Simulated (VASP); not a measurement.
# CaH12Cl2O6 (P1) in VASP: further runs

The runs below take CaH12Cl2O6 through single point, with r2SCAN.

Everything below comes from runs of VASP 6.6.1. Logs are shortened: lines on timing, memory, paths and dates and some standing lists are left out, and cuts for length are marked.

**1. The cell of the first run**

The typed cell holds 21 atoms: a = 8.042 Å, b = 8.042 Å, c = 4.111 Å, α = 90.00°, β = 90.00°, γ = 120.00°.

**2. Single point, r2SCAN**

Contents of POSCAR:

```
CaH12Cl2O6
1.0
    8.0417360000      0.0000000000      0.0000000000
   -4.0208680000      6.9643480000      0.0000000000
    0.0000000000      0.0000000000      4.1108860000
Ca H Cl O
1 12 2 6
Direct
   -0.0228134223     -0.0083712072      0.0078085357
    0.1281549070      0.8078573902      0.3823749917
    0.2593530095      0.3524235147      0.5169201968
    0.6712401001      0.8963078812      0.6116686281
    0.3230609956      0.1984823274      0.5585657204
    0.9321024049      0.6510587926      0.4619685391
    0.7282898060      0.0720526889      0.4506084576
    0.1378460336      0.4286689867     -0.0367560667
    0.5654600143      0.6410506770      0.0723688275
    0.3666837302      0.9297927100      0.0218687650
    0.4184992366      0.1379454329      0.9780859892
    0.9407085796      0.3242658178      0.8445381361
    0.6715178550      0.5999125833      0.8156635820
    0.6464680944      0.3137695015      0.5146579107
    0.3756988451      0.6702709284      0.4337994291
    0.2123944786      0.2111037530      0.5632119207
    0.0118092424      0.7813653195      0.5040762502
    0.7789744310     -0.0119609187      0.4865131264
    0.6953087185      0.6880328209      0.0019460525
   -0.0005821669      0.3371457027      0.0598167889
    0.3280944767      0.0178193278      0.0882048298
```

Contents of INCAR.step1:

```
  ALGO = Normal
  EDIFF = 1E-4
  ENCUT = 520
  GGA = PE
  ISMEAR = -1
  LASPH = True
  LCHARG = False
  LREAL = Auto
  LWAVE = True
  NBANDS = 52
  NELM = 100
  PREC = Accurate
  SIGMA = 0.05
```

Contents of INCAR.step2:

```
  ALGO = Normal
  EDIFF = 1E-6
  ENCUT = 520
  ISIF = 2
  ISMEAR = -1
  ISTART = 1
  LASPH = True
  LCHARG = False
  LMIXTAU = True
  LREAL = Auto
  LWAVE = False
  METAGGA = R2SCAN
  NBANDS = 52
  NELM = 100
  PREC = Accurate
  SIGMA = 0.05
```

Contents of KPOINTS:

```
k-points
0
Gamma
  1 1 2
```

Potentials or basis: VASP PAW PBE potentials, release 64 (Ca_sv, H, Cl, O).

Command:

```console
cat potpaw_PBE.64/Ca_sv/POTCAR potpaw_PBE.64/H/POTCAR potpaw_PBE.64/Cl/POTCAR potpaw_PBE.64/O/POTCAR > POTCAR
cp INCAR.step1 INCAR
mpirun -np 1 vasp_std > vasp.out
cp INCAR.step2 INCAR
mpirun -np 1 vasp_std > vasp.out
```

OUTCAR:

```text
EDIFF = 1E-6
   ENCUT = 520
   ISIF = 2
   ISMEAR = -1
   ISTART = 1
   LASPH = True
   LREAL = Auto
   METAGGA = R2SCAN
   NELM = 100
   PREC = Accurate

 ion  position               nearest neighbor table
   1  0.977  0.992  0.008-  19 2.36  18 2.52
   2  0.128  0.808  0.382-  17 0.99
   3  0.259  0.352  0.517-  16 1.02
   4  0.671  0.896  0.612-  18 0.96
   5  0.323  0.198  0.559-  16 0.94
   6  0.932  0.651  0.462-  17 0.93
   7  0.728  0.072  0.451-  18 0.96
   8  0.138  0.429  0.963-  20 1.06
   9  0.565  0.641  0.072-  19 0.96
  10  0.367  0.930  0.022-  21 0.94
  11  0.418  0.138  0.978-  21 0.98
  12  0.941  0.324  0.845-  20 0.98
  13  0.672  0.600  0.816-  19 0.99
  14  0.646  0.314  0.515-
  15  0.376  0.670  0.434-
  16  0.212  0.211  0.563-   5 0.94   3 1.02
  17  0.012  0.781  0.504-   6 0.93   2 0.99
  18  0.779  0.988  0.487-   7 0.96   4 0.96   1 2.52
  19  0.695  0.688  0.002-   9 0.96  13 0.99   1 2.36
  20  0.999  0.337  0.060-  12 0.98   8 1.06
  21  0.328  0.018  0.088-  10 0.94  11 0.98

  LATTYP: Found a hexagonal cell.
 ALAT       =     8.0417360000
 C/A-ratio  =     0.5111938517

  Lattice vectors:

 A1 = (   8.0417360000,   0.0000000000,   0.0000000000)
 A2 = (  -4.0208680000,   6.9643480000,   0.0000000000)
 A3 = (   0.0000000000,   0.0000000000,   4.1108860000)

Analysis of symmetry for initial positions (statically):
=====================================================================
 Subroutine PRICEL returns:
 Original cell was already a primitive cell.

 Routine SETGRP: Setting up the symmetry group for a
 hexagonal supercell.

 Subroutine GETGRP returns: Found  1 space group operations
 (whereof  1 operations were pure point group operations)
 out of a pool of 24 trial point group operations.

The static configuration has the point symmetry C_1 .

Analysis of symmetry for dynamics (positions and initial velocities):
=====================================================================
 Subroutine PRICEL returns:
 Original cell was already a primitive cell.

 Routine SETGRP: Setting up the symmetry group for a
 hexagonal supercell.

 Subroutine GETGRP returns: Found  1 space group operations
 (whereof  1 operations were pure point group operations)
 out of a pool of 24 trial point group operations.

The dynamic configuration has the point symmetry C_1 .

 Subroutine INISYM returns: Found  1 space group operations
 (whereof  1 operations are pure point group operations),
 and found     1 'primitive' translations

----------------------------------------------------------------------------------------

                                     Primitive cell

  volume of cell :     230.2320

  direct lattice vectors                    reciprocal lattice vectors
     8.041736000  0.000000000  0.000000000     0.124351259  0.071794230  0.000000000
    -4.020868000  6.964348000  0.000000000     0.000000000  0.143588459  0.000000000
     0.000000000  0.000000000  4.110886000     0.000000000  0.000000000  0.243256563

  length of vectors
     8.041736000  8.041736289  4.110886000     0.143588465  0.143588459  0.243256563

  position of ions in fractional coordinates (direct lattice)
     0.977186578  0.991628793  0.007808536
     0.128154907  0.807857390  0.382374992
     0.259353010  0.352423515  0.516920197
     0.671240100  0.896307881  0.611668628
     0.323060996  0.198482327  0.558565720
     0.932102405  0.651058793  0.461968539
[... 13 lines left out ...]
     0.999417833  0.337145703  0.059816789
     0.328094477  0.017819328  0.088204830

  ion indices of the primitive-cell ions
   primitive index   ion index
                 1           1
                 2           2
                 3           3
                 4           4
                 5           5
                 6           6
[... 13 lines left out ...]
                20          20
                21          21

----------------------------------------------------------------------------------------

 KPOINTS: k-points

Automatic generation of k-mesh.
 Grid dimensions read from file:
 generate k-points for:    1    1    2

 Generating k-lattice:

  Cartesian coordinates                     Fractional coordinates (reciprocal lattice)
     0.124351259  0.071794230  0.000000000     1.000000000  0.000000000  0.000000000
     0.000000000  0.143588459  0.000000000     0.000000000  1.000000000  0.000000000
     0.000000000  0.000000000  0.121628282     0.000000000  0.000000000  0.500000000

  Length of vectors
     0.143588465  0.143588459  0.121628282

  Shift w.r.t. Gamma in fractional coordinates (k-lattice)
     0.000000000  0.000000000  0.000000000

 Subroutine IBZKPT returns following result:
 ===========================================

 Found      2 irreducible k-points:

 Following reciprocal coordinates:
            Coordinates               Weight
  0.000000  0.000000  0.000000      1.000000
  0.000000  0.000000  0.500000      1.000000
   k-points           NKPTS =      2   k-points in BZ     NKDIM =      2   number of bands    NBANDS=     52
   number of dos      NEDOS =    301   number of ions     NIONS =     21
   total plane-waves  NPLWV = 115200
   dimension x,y,z NGX =    60 NGY =   60 NGZ =   32
   dimension x,y,z NGXF=   120 NGYF=  120 NGZF=   64
   ions per type =               1  12   2   6
   NGX,Y,Z   is equivalent  to a cutoff of  12.40, 12.40, 12.94 a.u.
   NGXF,Y,Z  is equivalent  to a cutoff of  24.81, 24.81, 25.88 a.u.
 SYSTEM =  unknown system
   PREC   = accura    normal or accurate (medium, high low for compatibility)
   ISTART =      1    job   : 0-new  1-cont  2-samecut
   ICHARG =      0    charge: 1-file 2-atom 10-const
   ISPIN  =      1    spin polarized calculation?
   LNONCOLLINEAR =      F non collinear calculations
   LSORBIT =      F    spin-orbit coupling
   LASPH  =      T    aspherical Exc in radial PAW
   ENCUT  =  520.0 eV  38.22 Ry    6.18 a.u.  14.95 14.95  7.64*2*pi/ulx,y,z
   NELM   =    100;   NELMIN=  2; NELMDL=  0     # of ELM steps
   EDIFF  = 0.1E-05   stopping-criterion for ELM
   LREAL  =      T    real-space projection
   EDIFFG = 0.1E-04   stopping-criterion for IOM
   NSW    =      0    number of steps for IOM
   IBRION =     -1    ionic relax: 0-MD 1-quasi-New 2-CG
   NFREE  =      0    steps in history (QN), initial steepest desc. (CG)
   ISIF   =      2    stress and relaxation
   ISYM   =      2    0-nonsym 1-usesym 2-fastsym
   POTIM  = 0.5000    time-step for ionic-motion
   TEBEG  =    0.0;   TEEND  =   0.0 temperature during run
   PSTRESS=    0.0 pullay stress
   NELECT =      72.0000    total number of electrons
   NUPDOWN=      -1.0000    fix difference up-down
   EMIN   =  10.00;   EMAX   =-10.00  energy-range for DOS
   EFERMI =   0.00;   METHOD = LEGACY
   ISMEAR =    -1;   SIGMA  =   0.05  broadening in eV -4-tet -1-fermi 0-gaus
   EFERMI_NEDOS =   21; number of points for ismear=-14 and -15
   IALGO  =     38    algorithm
   IMIX   =      4    mixing-type and parameters
     AMIX     =   0.40;   BMIX     =  1.00
     AMIX_MAG =   1.60;   BMIX_MAG =  1.00
  volume/ion in A,a.u.               =      10.96        73.98
  Fermi-wavevector in a.u.,A,eV,Ry     =   1.111212  2.099887 16.800380  1.234793
  Thomas-Fermi vector in A             =   2.247773
   LORBIT       =      0    0 simple, 1 ext, 2 COOP (PROOUT), +10 PAW based schemes
   METAGGA = R2SCAN    functional components
   LHFCALC =     F    Hartree Fock is set to
   AEXX    =    0.0000 exact exchange contribution
   IVDW    =     0    specifies the selected vdW correction
   LEPSILON=     F    determine dielectric tensor
   LRPA    =     F    only Hartree local field effects (RPA)
 non-spin polarized calculation
  energy-cutoff  :      520.00
  volume of cell :      230.23
 maximum number of plane-waves:      6201
 NGX is ok and might be reduce to    60
   NGX = 29   NGY = 29   NGZ = 15

 number of electron      72.0000005 magnetization

 Free energy of the ion-electron system (eV)
  ---------------------------------------------------
  ext. energy  EPLUGINS =         0.00000000
  ---------------------------------------------------
  free energy    TOTEN  =      -121.31404443 eV

  energy without entropy =     -121.31404443  energy(sigma->0) =     -121.31404443

 E-fermi :   0.0566     XC(G=0):  -8.3623

 val. band max:       -1.1988181851   @ k =   0.0000   0.0000   0.0000
 cond. band min:       2.8733271092   @ k =   0.0000   0.0000   0.0000
 fundamental gap:      4.0721452943
 Fermi energy:         0.0566262149

 k-point     1 :       0.0000    0.0000    0.0000
  band No.  band energies     occupation
      1     -42.5626      2.00000
      2     -23.3938      2.00000
      3     -23.0693      2.00000
      4     -22.9227      2.00000
      5     -22.6653      2.00000
      6     -22.5261      2.00000
[... 40 lines left out ...]
     47       7.0081      0.00000
     48       7.6300      0.00000

 k-point     2 :       0.0000    0.0000    0.5000
  band No.  band energies     occupation
      1     -42.5598      2.00000
      2     -23.4249      2.00000
      3     -22.9538      2.00000
      4     -22.9312      2.00000
      5     -22.7498      2.00000
      6     -22.5811      2.00000
[... 40 lines left out ...]
     47       7.3809      0.00000
     48       7.7998      0.00000
 [bands above 48 left out]

------------------------ aborting loop because EDIFF is reached ----------------------------------------

  FORCE on cell =-STRESS in cart. coord.  units (eV):
  Direction    XX          YY          ZZ          XY          YZ          ZX
  --------------------------------------------------------------------------------------
  -------------------------------------------------------------------------------------
  Total        0.3618247     -2.5510088     -5.0843843      0.4664097      1.4958396      1.6835485
  in kB        2.5179269    -17.7523898    -35.3820703      3.2457303     10.4095008     11.7157608
  external PRESSURE =     -16.8721778 kB  Pullay stress =       0.0000000 kB

 VOLUME and BASIS-vectors are now :
 -----------------------------------------------------------------------------
  energy-cutoff  :      520.00
  volume of cell :      230.23
      direct lattice vectors                 reciprocal lattice vectors
     8.041736000  0.000000000  0.000000000     0.124351259  0.071794230  0.000000000
    -4.020868000  6.964348000  0.000000000     0.000000000  0.143588459  0.000000000
     0.000000000  0.000000000  4.110886000     0.000000000  0.000000000  0.243256563

 POSITION                                       TOTAL-FORCE (eV/Angst)
 -----------------------------------------------------------------------------------
      3.87107      6.90605      0.03210         0.464296      0.246331      0.190793
     -2.21770      5.62620      1.57190        -0.143306      0.212631      0.831273
      0.66860      2.45440      2.12500         0.343226     -1.235303      0.255743
      1.79400      6.24220      2.51450        -0.156667     -1.663078     -0.050092
      1.79990      1.38230      2.29620         1.866920      0.151705     -0.331729
      4.87790      4.53420      1.89910        -0.753569     -2.628134     -0.153515
[... 13 lines left out ...]
      6.68144      2.34800      0.24590         2.670897      1.346747     -2.721030
      2.56680      0.12410      0.36260        -1.499393      0.912465     -0.379297
 -----------------------------------------------------------------------------------
    total drift:                                0.013435     -0.003078     -0.001673

  FREE ENERGIE OF THE ION-ELECTRON SYSTEM (eV)
  ---------------------------------------------------
  free  energy   TOTEN  =      -121.3140444261 eV

  energy  without entropy=     -121.3140444261  energy(sigma->0) =     -121.31404443
```

Wall time 2.5 min (1 thread of AMD EPYC 9R45 (Zen 5), shared host); peak memory 0.32 GiB.

What came out:

| Property | Result |
| --- | --- |
| Free energy | -121.3140 eV |
| Pressure | -1.7 GPa |
| Largest force | 4.044 eV/Å |
| Band gap on the k mesh | 4.07 eV, direct |

Forces on the atoms (eV/Å):
```
Ca   0.464  0.246  0.191
H   -0.143  0.213  0.831
H    0.343 -1.235  0.256
H   -0.157 -1.663 -0.050
H    1.867  0.152 -0.332
H   -0.754 -2.628 -0.154
H   -0.647  1.568 -0.474
H   -1.698 -1.350  1.908
H   -0.869  0.248  0.968
H    0.945 -1.018 -0.344
H    0.262 -0.196  0.373
H   -1.000 -0.236  0.525
H    0.408  0.357  0.551
Cl   0.122  0.165  0.528
Cl  -0.310 -0.550  0.182
O   -2.388  1.087 -0.136
O    0.745  2.552 -0.429
O    0.911  0.517  0.469
O    0.727 -0.487 -1.762
O    2.671  1.347 -2.721
O   -1.499  0.912 -0.379
```

Stress tensor (GPa, compression positive):
```
 0.25  0.32  1.17
 0.32 -1.78  1.04
 1.17  1.04 -3.54
```

Levels at points of the mesh, in eV from the valence-band top:
| k point | band 32 | band 33 | band 34 | band 35 | band 36 | band 37 | band 38 | band 39 | band 40 | band 41 |
| --- | --- | --- | --- | --- | --- | --- | --- | --- | --- | --- |
| (0.00, 0.00, 0.00) | -0.83 | -0.65 | -0.59 | -0.55 | 0.00 | 4.07 | 5.84 | 5.92 | 6.30 | 6.64 |
| (0.00, 0.00, 0.50) | -1.03 | -0.79 | -0.67 | -0.58 | -0.42 | 6.03 | 6.22 | 6.42 | 6.44 | 6.59 |

Caveat: the k points lie up to 0.90 Å⁻¹ apart; the PAW data sets were made with another functional, which shifts forces and pressure a little.

(Part 1 of 2 ends here.)
